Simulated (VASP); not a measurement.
# SrAl2H2 (P-3m1) in VASP: further runs, part 2 of 2

VASP 6.6.1. Earlier steps stand in the parts before.

## Step 4: Single point, PBEsol (strain +0.080 along x and y, +0.000 along z)

File INCAR:

```
SYSTEM = SrAl2H2
PREC = Accurate
ENCUT = 520
EDIFF = 1E-7
ISMEAR = 0
SIGMA = 0.15
LREAL = .False.
LASPH = .True.
NELM = 80
ALGO = Normal
ISIF = 2
LWAVE = .False.
LCHARG = .True.
GGA = PS
LELF = .True.
LVHAR = .True.
NBANDS = 17
```

File KPOINTS:

```
regular mesh
0
Gamma
  12 12 10
  0 0 0
```

File POSCAR:

```
SrAl2H2
1.0
    4.8873217741      0.0000000000      0.0000000000
   -2.4436608870      4.2325448128      0.0000000000
    0.0000000000      0.0000000000      4.7214000000
Sr Al H
1 2 2
Direct
    0.0000000000      0.0000000000      0.0000000000
    0.3333333333      0.6666666667      0.4589000000
    0.6666666667      0.3333333333      0.5411000000
    0.3333333333      0.6666666667      0.0976000000
    0.6666666667      0.3333333333      0.9024000000
```

Potentials or basis: VASP PAW PBE potentials, release 64 (Sr_sv, Al, H).

The run is started by

```bash
$ cat potpaw_PBE.64/Sr_sv/POTCAR potpaw_PBE.64/Al/POTCAR potpaw_PBE.64/H/POTCAR > POTCAR
$ mpirun -np 1 vasp_std > vasp.out
```

OUTCAR:

```text
SYSTEM = SrAl2H2
   PREC = Accurate
   ENCUT = 520
   EDIFF = 1E-7
   ISMEAR = 0
   LREAL = .False.
   LASPH = .True.
   NELM = 80
   ISIF = 2
   GGA = PS

 ion  position               nearest neighbor table
   1  0.000  0.000  0.000-   4 2.86   5 2.86   4 2.86   5 2.86   5 2.86   4 2.86   2 3.56   3 3.56
                             2 3.56   3 3.56   2 3.56   3 3.56   3 3.81   2 3.81   2 3.81   3 3.81
   2  0.333  0.667  0.459-   4 1.71   3 2.85   3 2.85   3 2.85   1 3.56   1 3.56   1 3.56   1 3.81
                             1 3.81   1 3.81
   3  0.667  0.333  0.541-   5 1.71   2 2.85   2 2.85   2 2.85   1 3.56   1 3.56   1 3.56   1 3.81
                             1 3.81   1 3.81
   4  0.333  0.667  0.098-   2 1.71   1 2.86   1 2.86   1 2.86
   5  0.667  0.333  0.902-   3 1.71   1 2.86   1 2.86   1 2.86

  LATTYP: Found a hexagonal cell.
 ALAT       =     4.8873217741
 C/A-ratio  =     0.9660505729

  Lattice vectors:

 A1 = (   4.8873217741,   0.0000000000,   0.0000000000)
 A2 = (  -2.4436608870,   4.2325448128,   0.0000000000)
 A3 = (   0.0000000000,   0.0000000000,   4.7214000000)

Analysis of symmetry for initial positions (statically):
[... 187 lines left out ...]
  band No.  band energies     occupation
      1     -33.0217      2.00000
      2     -15.0040      2.00000
      3     -14.9982      2.00000
      4     -14.9982      2.00000
      5      -4.9939      2.00000
      6      -1.1136      2.00000
[... 457 lines left out ...]
      4     -15.0006      2.00000
      5      -4.7139      2.00000
      6      -1.5251      2.00000
[... 9 lines left out ...]
     16       7.3473      0.00000
     17       7.4327      0.00000

 [... further k-points ...]

------------------------ aborting loop because EDIFF is reached ----------------------------------------

  FORCE on cell =-STRESS in cart. coord.  units (eV):
  Direction    XX          YY          ZZ          XY          YZ          ZX
  --------------------------------------------------------------------------------------
  -------------------------------------------------------------------------------------
  Total       -5.2616732     -5.2616732     -1.5051344     -0.0000000      0.0000000     -0.0000000
  in kB      -86.3159706    -86.3159706    -24.6912214     -0.0000000      0.0000000     -0.0000000
  external PRESSURE =     -65.7743875 kB  Pullay stress =       0.0000000 kB

 VOLUME and BASIS-vectors are now :
 -----------------------------------------------------------------------------
  energy-cutoff  :      520.00
  volume of cell :       97.67
      direct lattice vectors                 reciprocal lattice vectors
     4.887321774  0.000000000  0.000000000     0.204611042  0.118132240  0.000000000
    -2.443660887  4.232544813  0.000000000     0.000000000  0.236264480  0.000000000
     0.000000000  0.000000000  4.721400000     0.000000000  0.000000000  0.211801584

 POSITION                                       TOTAL-FORCE (eV/Angst)
 -----------------------------------------------------------------------------------
      0.00000      0.00000      0.00000        -0.000000      0.000000     -0.000000
     -0.00000      2.82170      2.16665         0.000000      0.000000      0.203138
      2.44366      1.41085      2.55475         0.000000      0.000000     -0.203138
     -0.00000      2.82170      0.46081         0.000000      0.000000     -0.167582
      2.44366      1.41085      4.26059        -0.000000      0.000000      0.167582
 -----------------------------------------------------------------------------------
    total drift:                               -0.000000      0.000000     -0.000000

  FREE ENERGIE OF THE ION-ELECTRON SYSTEM (eV)
  ---------------------------------------------------
  free  energy   TOTEN  =       -17.6634531086 eV

  energy  without entropy=      -17.6610513465  energy(sigma->0) =      -17.66225223
```

Run time: 8.1 min. Hardware: 1 thread of Oxide Virtual Turin-like, shared host; peak memory 0.38 GiB.

Results:

| Quantity | Value |
| --- | --- |
| Free energy | -17.6635 eV |
| Pressure | -6.6 GPa |
| Largest force | 0.203 eV/Å |
| Band gap on the k mesh | zero (bands 9 and 10 overlap by 0.22 eV) |

Forces in eV/Å, atoms in the order of the input:
```
Sr   0.000  0.000  0.000
Al   0.000  0.000  0.203
Al   0.000  0.000 -0.203
H    0.000  0.000 -0.168
H    0.000  0.000  0.168
```

Levels at points of the mesh, in eV from the Fermi level:
| k point | band 7 | band 8 | band 9 | band 10 | band 11 | band 12 |
| --- | --- | --- | --- | --- | --- | --- |
| (0.00, 0.00, 0.00) | -2.67 | -0.68 | -0.68 | 0.36 | 2.21 | 2.21 |
| (0.50, 0.00, 0.00) | -2.48 | -1.58 | -1.09 | 0.03 | 1.74 | 2.48 |
| (0.00, 0.00, 0.50) | -2.50 | 0.25 | 0.25 | 0.54 | 0.88 | 0.88 |
| (0.50, 0.00, 0.50) | -3.78 | -3.45 | -1.28 | 0.99 | 2.18 | 3.22 |

Caveat: the cell differs from its parent crystal (strain +0.080 along x and y, +0.000 along z); the stress differs along the axes, from -9 to -2 GPa; the PAW data sets were made with another functional, which shifts forces and pressure a little.

## Step 5: Summary

```csv
cell,gap on the mesh (eV),pressure (GPa),largest force (eV/Å)
"a = 4.887, b = 4.887, c = 4.533 Å, angles 90.0, 90.0, 120.0°, 5 atoms",none,-5.0,0.74
"a = 4.706, b = 4.706, c = 4.910 Å, angles 90.0, 90.0, 120.0°, 5 atoms",none,-5.9,0.25
"a = 4.887, b = 4.887, c = 4.721 Å, angles 90.0, 90.0, 120.0°, 5 atoms",none,-6.6,0.20
```

Alike in all rows: task single point; level PBEsol; potentials or basis VASP PAW PBE potentials, release 64 (Sr_sv, Al, H); no spin polarisation; k mesh 12 × 12 × 10; cutoff (eV) 520; smearing gaussian 0.15 eV.

Caveats: the PAW data sets were made with another functional, which shifts forces and pressure a little; the stress differs along the axes, from -9 to 2 GPa (at least some runs); the cell stands under tension (at least some runs); the stress differs along the axes, from -9 to -2 GPa (at least some runs).

Absolute energies hang on the potentials; compare differences alone.
